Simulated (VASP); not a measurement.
# Nb3Sn (Pm-3n) in VASP: relaxation of cell and atoms with LDA

Aim: the relaxation of cell and atoms of Nb3Sn with LDA.

Everything below comes from runs of VASP 6.6.1. Logs are shortened: lines on timing, memory, paths and dates and some standing lists are left out, and cuts for length are marked.

### Step 1. The cell of the first run

The structure is cubic, space group Pm-3n (No. 223). Conventional cell: a = 5.318 Å, b = 5.318 Å, c = 5.318 Å, α = 90.00°, β = 90.00°, γ = 90.00°. Nb (site symmetry -4m2) has 10 Nb at 2.66 to 3.26 Å and 4 Sn at 2.97 Å within 3.5 Å. Sn (site symmetry m-3) has 12 Nb at 2.97 Å within 3.9 Å.

### Step 2. Relaxation of cell and atoms, LDA

INCAR reads:

```
SYSTEM = Nb3Sn
PREC = Accurate ; ENCUT = 600
EDIFF = 1E-6 ; ISMEAR = 1
SIGMA = 0.2 ; LREAL = .FALSE.
LASPH = .TRUE. ; NELM = 100
ALGO = Fast ; ISIF = 3
LWAVE = .FALSE. ; LCHARG = .FALSE.
GGA = CA ; IBRION = 2
NSW = 80 ; EDIFFG = -0.001
```

KPOINTS reads:

```
regular mesh
0
G
  6 6 6
  0 0 0
```

POSCAR reads:

```
Nb3Sn
1.0
    5.3182445343      0.0000000000      0.0000000000
    0.0000000000      5.3182445343      0.0000000000
    0.0000000000      0.0000000000      5.3182445343
Nb Sn
6 2
Direct
    0.2500000000      0.0000000000      0.5000000000
    0.5000000000      0.7500000000      0.0000000000
    0.7500000000      0.0000000000      0.5000000000
    0.5000000000      0.2500000000      0.0000000000
    0.0000000000      0.5000000000      0.7500000000
    0.0000000000      0.5000000000      0.2500000000
    0.0000000000      0.0000000000      0.0000000000
    0.5000000000      0.5000000000      0.5000000000
```

Potentials or basis: VASP PAW LDA potentials, release 64 (Nb_sv, Sn_d).

Started as:

```bash
$ cat potpaw_LDA.64/Nb_sv/POTCAR potpaw_LDA.64/Sn_d/POTCAR > POTCAR
$ mpirun -np 1 vasp_std > vasp.out
```

OUTCAR:

```text
SYSTEM = Nb3Sn
   PREC = Accurate
   ENCUT = 600
   EDIFF = 1E-6
   ISMEAR = 1
   LREAL = .FALSE.
   LASPH = .TRUE.
   NELM = 100
   ISIF = 3
   GGA = CA
   IBRION = 2
   NSW = 80
   EDIFFG = -0.001

 ion  position               nearest neighbor table
   1  0.250  0.000  0.500-   3 2.66   3 2.66   8 2.97   7 2.97   8 2.97   7 2.97
   2  0.500  0.750  0.000-   4 2.66   4 2.66   8 2.97   8 2.97   7 2.97   7 2.97
   3  0.750  0.000  0.500-   1 2.66   1 2.66   8 2.97   7 2.97   8 2.97   7 2.97
   4  0.500  0.250  0.000-   2 2.66   2 2.66   8 2.97   8 2.97   7 2.97   7 2.97
   5  0.000  0.500  0.750-   6 2.66   6 2.66   8 2.97   7 2.97   7 2.97   8 2.97
   6  0.000  0.500  0.250-   5 2.66   5 2.66   8 2.97   7 2.97   7 2.97   8 2.97
   7  0.000  0.000  0.000-   1 2.97   2 2.97   3 2.97   4 2.97   5 2.97   6 2.97   1 2.97   3 2.97
                             5 2.97   6 2.97   2 2.97   4 2.97
   8  0.500  0.500  0.500-   1 2.97   2 2.97   3 2.97   4 2.97   5 2.97   6 2.97   2 2.97   4 2.97
                             1 2.97   3 2.97   5 2.97   6 2.97

  LATTYP: Found a simple cubic cell.
 ALAT       =     5.3182445343

  Lattice vectors:

 A1 = (   5.3182445343,   0.0000000000,   0.0000000000)
 A2 = (   0.0000000000,   5.3182445343,   0.0000000000)
 A3 = (   0.0000000000,   0.0000000000,   5.3182445343)

Analysis of symmetry for initial positions (statically):
=====================================================================
 Subroutine PRICEL returns:
 Original cell was already a primitive cell.

 Routine SETGRP: Setting up the symmetry group for a
 simple cubic supercell.

 Subroutine GETGRP returns: Found 48 space group operations
 (whereof 24 operations were pure point group operations)
 out of a pool of 48 trial point group operations.

The static configuration has the point symmetry T_h .
 The point group associated with its full space group is O_h .

Analysis of symmetry for dynamics (positions and initial velocities):
=====================================================================
 Subroutine PRICEL returns:
 Original cell was already a primitive cell.

 Routine SETGRP: Setting up the symmetry group for a
 simple cubic supercell.

 Subroutine GETGRP returns: Found 48 space group operations
 (whereof 24 operations were pure point group operations)
 out of a pool of 48 trial point group operations.

The dynamic configuration has the point symmetry T_h .
 The point group associated with its full space group is O_h .

 Subroutine INISYM returns: Found 48 space group operations
 (whereof 24 operations are pure point group operations),
 and found     1 'primitive' translations

----------------------------------------------------------------------------------------

                                     Primitive cell

  volume of cell :     150.4198

  direct lattice vectors                    reciprocal lattice vectors
     5.318244534  0.000000000  0.000000000     0.188031971  0.000000000  0.000000000
     0.000000000  5.318244534  0.000000000     0.000000000  0.188031971  0.000000000
     0.000000000  0.000000000  5.318244534     0.000000000  0.000000000  0.188031971

  length of vectors
     5.318244534  5.318244534  5.318244534     0.188031971  0.188031971  0.188031971

  position of ions in fractional coordinates (direct lattice)
     0.250000000  0.000000000  0.500000000
     0.500000000  0.750000000  0.000000000
     0.750000000  0.000000000  0.500000000
     0.500000000  0.250000000  0.000000000
     0.000000000  0.500000000  0.750000000
     0.000000000  0.500000000  0.250000000
     0.000000000  0.000000000  0.000000000
     0.500000000  0.500000000  0.500000000

  ion indices of the primitive-cell ions
   primitive index   ion index
                 1           1
                 2           2
                 3           3
                 4           4
                 5           5
                 6           6
                 7           7
                 8           8

----------------------------------------------------------------------------------------

 KPOINTS: regular mesh

Automatic generation of k-mesh.
 Grid dimensions read from file:
 generate k-points for:    6    6    6

 Generating k-lattice:

  Cartesian coordinates                     Fractional coordinates (reciprocal lattice)
     0.031338662  0.000000000  0.000000000     0.166666667  0.000000000  0.000000000
     0.000000000  0.031338662  0.000000000     0.000000000  0.166666667  0.000000000
     0.000000000  0.000000000  0.031338662     0.000000000  0.000000000  0.166666667

  Length of vectors
     0.031338662  0.031338662  0.031338662

  Shift w.r.t. Gamma in fractional coordinates (k-lattice)
     0.000000000  0.000000000  0.000000000

 Subroutine IBZKPT returns following result:
 ===========================================

 Found     20 irreducible k-points:

 Following reciprocal coordinates:
            Coordinates               Weight
  0.000000  0.000000  0.000000      1.000000
  0.166667  0.000000  0.000000      6.000000
  0.333333  0.000000  0.000000      6.000000
  0.500000  0.000000  0.000000      3.000000
  0.166667  0.166667  0.000000     12.000000
  0.333333  0.166667  0.000000     24.000000
[... 12 lines left out ...]
  0.500000  0.500000  0.333333      6.000000
  0.500000  0.500000  0.500000      1.000000
   k-points           NKPTS =     20   k-points in BZ     NKDIM =     20   number of bands    NBANDS=     63
   number of dos      NEDOS =    301   number of ions     NIONS =      8
   total plane-waves  NPLWV =  74088
   dimension x,y,z NGX =    42 NGY =   42 NGZ =   42
   dimension x,y,z NGXF=    84 NGYF=   84 NGZF=   84
   ions per type =               6   2
   NGX,Y,Z   is equivalent  to a cutoff of  13.13, 13.13, 13.13 a.u.
   NGXF,Y,Z  is equivalent  to a cutoff of  26.26, 26.26, 26.26 a.u.
 SYSTEM =  Nb3Sn
   PREC   = accura    normal or accurate (medium, high low for compatibility)
   ISTART =      0    job   : 0-new  1-cont  2-samecut
   ICHARG =      2    charge: 1-file 2-atom 10-const
   ISPIN  =      1    spin polarized calculation?
   LNONCOLLINEAR =      F non collinear calculations
   LSORBIT =      F    spin-orbit coupling
   LASPH  =      T    aspherical Exc in radial PAW
   ENCUT  =  600.0 eV  44.10 Ry    6.64 a.u.  10.62 10.62 10.62*2*pi/ulx,y,z
   NELM   =    100;   NELMIN=  2; NELMDL= -5     # of ELM steps
   EDIFF  = 0.1E-05   stopping-criterion for ELM
   LREAL  =      F    real-space projection
   EDIFFG = -.1E-02   stopping-criterion for IOM
   NSW    =     80    number of steps for IOM
   IBRION =      2    ionic relax: 0-MD 1-quasi-New 2-CG
   NFREE  =      1    steps in history (QN), initial steepest desc. (CG)
   ISIF   =      3    stress and relaxation
   ISYM   =      2    0-nonsym 1-usesym 2-fastsym
   POTIM  = 0.5000    time-step for ionic-motion
   TEBEG  =    0.0;   TEEND  =   0.0 temperature during run
   PSTRESS=    0.0 pullay stress
   NELECT =     106.0000    total number of electrons
   NUPDOWN=      -1.0000    fix difference up-down
   EMIN   =  10.00;   EMAX   =-10.00  energy-range for DOS
   EFERMI =   0.00;   METHOD = LEGACY
   ISMEAR =     1;   SIGMA  =   0.20  broadening in eV -4-tet -1-fermi 0-gaus
   EFERMI_NEDOS =   21; number of points for ismear=-14 and -15
   IALGO  =     68    algorithm
   IMIX   =      4    mixing-type and parameters
     AMIX     =   0.40;   BMIX     =  1.00
     AMIX_MAG =   1.60;   BMIX_MAG =  1.00
  volume/ion in A,a.u.               =      18.80       126.89
  Fermi-wavevector in a.u.,A,eV,Ry     =   1.456829  2.753007 28.876322  2.122350
  Thomas-Fermi vector in A             =   2.573701
   LORBIT       =      0    0 simple, 1 ext, 2 COOP (PROOUT), +10 PAW based schemes
   GGA     = CA    functional components
   LHFCALC =     F    Hartree Fock is set to
   AEXX    =    0.0000 exact exchange contribution
   IVDW    =     0    specifies the selected vdW correction
   LEPSILON=     F    determine dielectric tensor
   LRPA    =     F    only Hartree local field effects (RPA)
 conjugate gradient relaxation of ions
 non-spin polarized calculation
 RMM-DIIS sequential band-by-band and
 Methfessel and Paxton  Order N= 1 SIGMA  =   0.20
  energy-cutoff  :      600.00
  volume of cell :      150.42
 maximum number of plane-waves:      5058
   NGX = 21   NGY = 21   NGZ = 21

--------------------------------------- Ionic step        1  -------------------------------------------

 number of electron     106.0000019 magnetization

 Free energy of the ion-electron system (eV)
  ---------------------------------------------------
  ext. energy  EPLUGINS =         0.00000000
  ---------------------------------------------------
  free energy    TOTEN  =       -78.00975015 eV

  energy without entropy =      -77.97124875  energy(sigma->0) =      -77.99691635

------------------------ aborting loop EDIFF was not reached (unconverged)  ----------------------------

  FORCE on cell =-STRESS in cart. coord.  units (eV):
  Direction    XX          YY          ZZ          XY          YZ          ZX
  --------------------------------------------------------------------------------------
  -------------------------------------------------------------------------------------
  Total       -8.5742396     -8.5742396     -8.5742396      0.0000000     -0.0000000     -0.0000000
  in kB      -91.3274415    -91.3274415    -91.3274415      0.0000000     -0.0000000     -0.0000000
  external PRESSURE =     -91.3274415 kB  Pullay stress =       0.0000000 kB

 VOLUME and BASIS-vectors are now :
 -----------------------------------------------------------------------------
  energy-cutoff  :      600.00
  volume of cell :      150.42
      direct lattice vectors                 reciprocal lattice vectors
     5.318244534  0.000000000  0.000000000     0.188031971  0.000000000  0.000000000
     0.000000000  5.318244534  0.000000000     0.000000000  0.188031971  0.000000000
     0.000000000  0.000000000  5.318244534     0.000000000  0.000000000  0.188031971
[... 18 lines left out ...]
  energy  without entropy=      -77.9712487538  energy(sigma->0) =      -77.99691635

--------------------------------------- Ionic step        2  -------------------------------------------

 number of electron     106.0000003 magnetization

------------------------ aborting loop EDIFF was not reached (unconverged)  ----------------------------

  FORCE on cell =-STRESS in cart. coord.  units (eV):
  Direction    XX          YY          ZZ          XY          YZ          ZX
  --------------------------------------------------------------------------------------
  -------------------------------------------------------------------------------------
  Total       19.1558314     19.1558314     19.1558314      0.0000000     -0.0000000     -0.0000000
  in kB      239.2638019    239.2638019    239.2638019      0.0000000     -0.0000000     -0.0000000
  external PRESSURE =     239.2638019 kB  Pullay stress =       0.0000000 kB

 VOLUME and BASIS-vectors are now :
 -----------------------------------------------------------------------------
  energy-cutoff  :      600.00
  volume of cell :      128.27
      direct lattice vectors                 reciprocal lattice vectors
     5.043261991 -0.000000000 -0.000000000     0.198284365 -0.000000000 -0.000000000
     0.000000000  5.043261991  0.000000000     0.000000000  0.198284365  0.000000000
     0.000000000 -0.000000000  5.043261991     0.000000000 -0.000000000  0.198284365
[... 186 lines left out ...]
  energy  without entropy=      -78.2157772647  energy(sigma->0) =      -78.24198909

--------------------------------------- Ionic step        7  -------------------------------------------

 number of electron     106.0000009 magnetization

 Free energy of the ion-electron system (eV)
  ---------------------------------------------------
  ext. energy  EPLUGINS =         0.00000000
  ---------------------------------------------------
  free energy    TOTEN  =       -78.25530865 eV

  energy without entropy =      -78.21596475  energy(sigma->0) =      -78.24219401

 E-fermi :  11.7448     XC(G=0): -12.7724

 val. band max:       11.7367324455   @ k =   0.1667   0.0000   0.0000
 cond. band min:      11.7455022428   @ k =   0.1667   0.0000   0.0000
 fundamental gap:      0.0087697973
 Fermi energy:        11.7448300286

 k-point     1 :       0.0000    0.0000    0.0000
  band No.  band energies     occupation
      1     -42.4628      2.00000
      2     -42.3750      2.00000
      3     -42.3750      2.00000
      4     -42.1183      2.00000
      5     -42.1183      2.00000
      6     -42.1183      2.00000
[... 1344 lines left out ...]
  FREE ENERGIE OF THE ION-ELECTRON SYSTEM (eV)
  ---------------------------------------------------
  free  energy   TOTEN  =       -78.2553086467 eV

  energy  without entropy=      -78.2159647499  energy(sigma->0) =      -78.24219401

 reached required accuracy - stopping structural energy minimisation
```

Run time: 55 min. Hardware: 1 thread of Intel Xeon Platinum 8488C (Sapphire Rapids), shared host; peak memory 0.31 GiB.

What came out:

```yaml
Free_energy: -78.2553 eV
Relaxed_volume: 17.79 Å³/atom
Relaxed_cell: a = 5.221 Å, b = 5.221 Å, c = 5.221 Å, α = 90.00°, β = 90.00°, γ = 90.00°
Space_group_after_relaxing_to_0.05_Å: Pm-3n (No. 223)
Energy_gained_by_relaxing: 30.7 meV/atom
Ionic_steps: 7
Pressure_after_relaxing: 0.0 GPa
Band_gap_on_the_k_mesh: zero (band 53 reaches 12.01 eV, above the bottom of band 54 at 11.40 eV)
```

The path:
```tsv
step	energy change (eV)	largest force (eV/Å)	pressure (GPa)	volume (Å³)
1	0.0000	0.0000	-9.13	150.42
2	0.7136	0.0000	23.93	128.27
3	-0.2450	0.0000	-0.36	142.56
4	-0.2455	0.0000	-0.02	142.32
5	-0.2455	0.0000	0.19	142.16
6	-0.2453	0.0000	-0.30	142.53
7	-0.2456	0.0000	-0.01	142.31
```

Final structure:
```cif
data_structure
_symmetry_space_group_name_H-M 'P 1'
_symmetry_Int_Tables_number 1
_cell_length_a 5.2209
_cell_length_b 5.2209
_cell_length_c 5.2209
_cell_angle_alpha 90.000
_cell_angle_beta 90.000
_cell_angle_gamma 90.000
_cell_volume 142.31
loop_
_atom_site_label
_atom_site_type_symbol
_atom_site_fract_x
_atom_site_fract_y
_atom_site_fract_z
_atom_site_occupancy
Nb1 Nb 0.25000 0.00000 0.50000 1
Nb2 Nb 0.50000 0.75000 0.00000 1
Nb3 Nb 0.75000 0.00000 0.50000 1
Nb4 Nb 0.50000 0.25000 0.00000 1
Nb5 Nb 0.00000 0.50000 0.75000 1
Nb6 Nb 0.00000 0.50000 0.25000 1
Sn1 Sn 0.00000 0.00000 0.00000 1
Sn2 Sn 0.50000 0.50000 0.50000 1
```

Levels at points of the mesh, in eV from the Fermi level:
```
           k point  band 49  band 50  band 51  band 52  band 53  band 54  band 55  band 56  band 57  band 58
(0.00, 0.00, 0.00)    -1.47    -0.56    -0.56    -0.56    -0.07    -0.07     2.45     2.45     2.45     2.61
(0.50, 0.00, 0.00)    -1.08    -1.08    -0.89    -0.89    -0.35    -0.35     1.60     1.60     2.24     2.24
(0.50, 0.50, 0.00)     0.12     0.12     0.13     0.13     0.27     0.57     0.68     0.68     0.79     0.89
(0.50, 0.50, 0.50)     0.01     0.01     0.01     0.01     0.17     0.17     0.17     0.17     0.17     0.17
```

Caveat: spin-orbit coupling is left out, which moves the levels of the heavy elements.
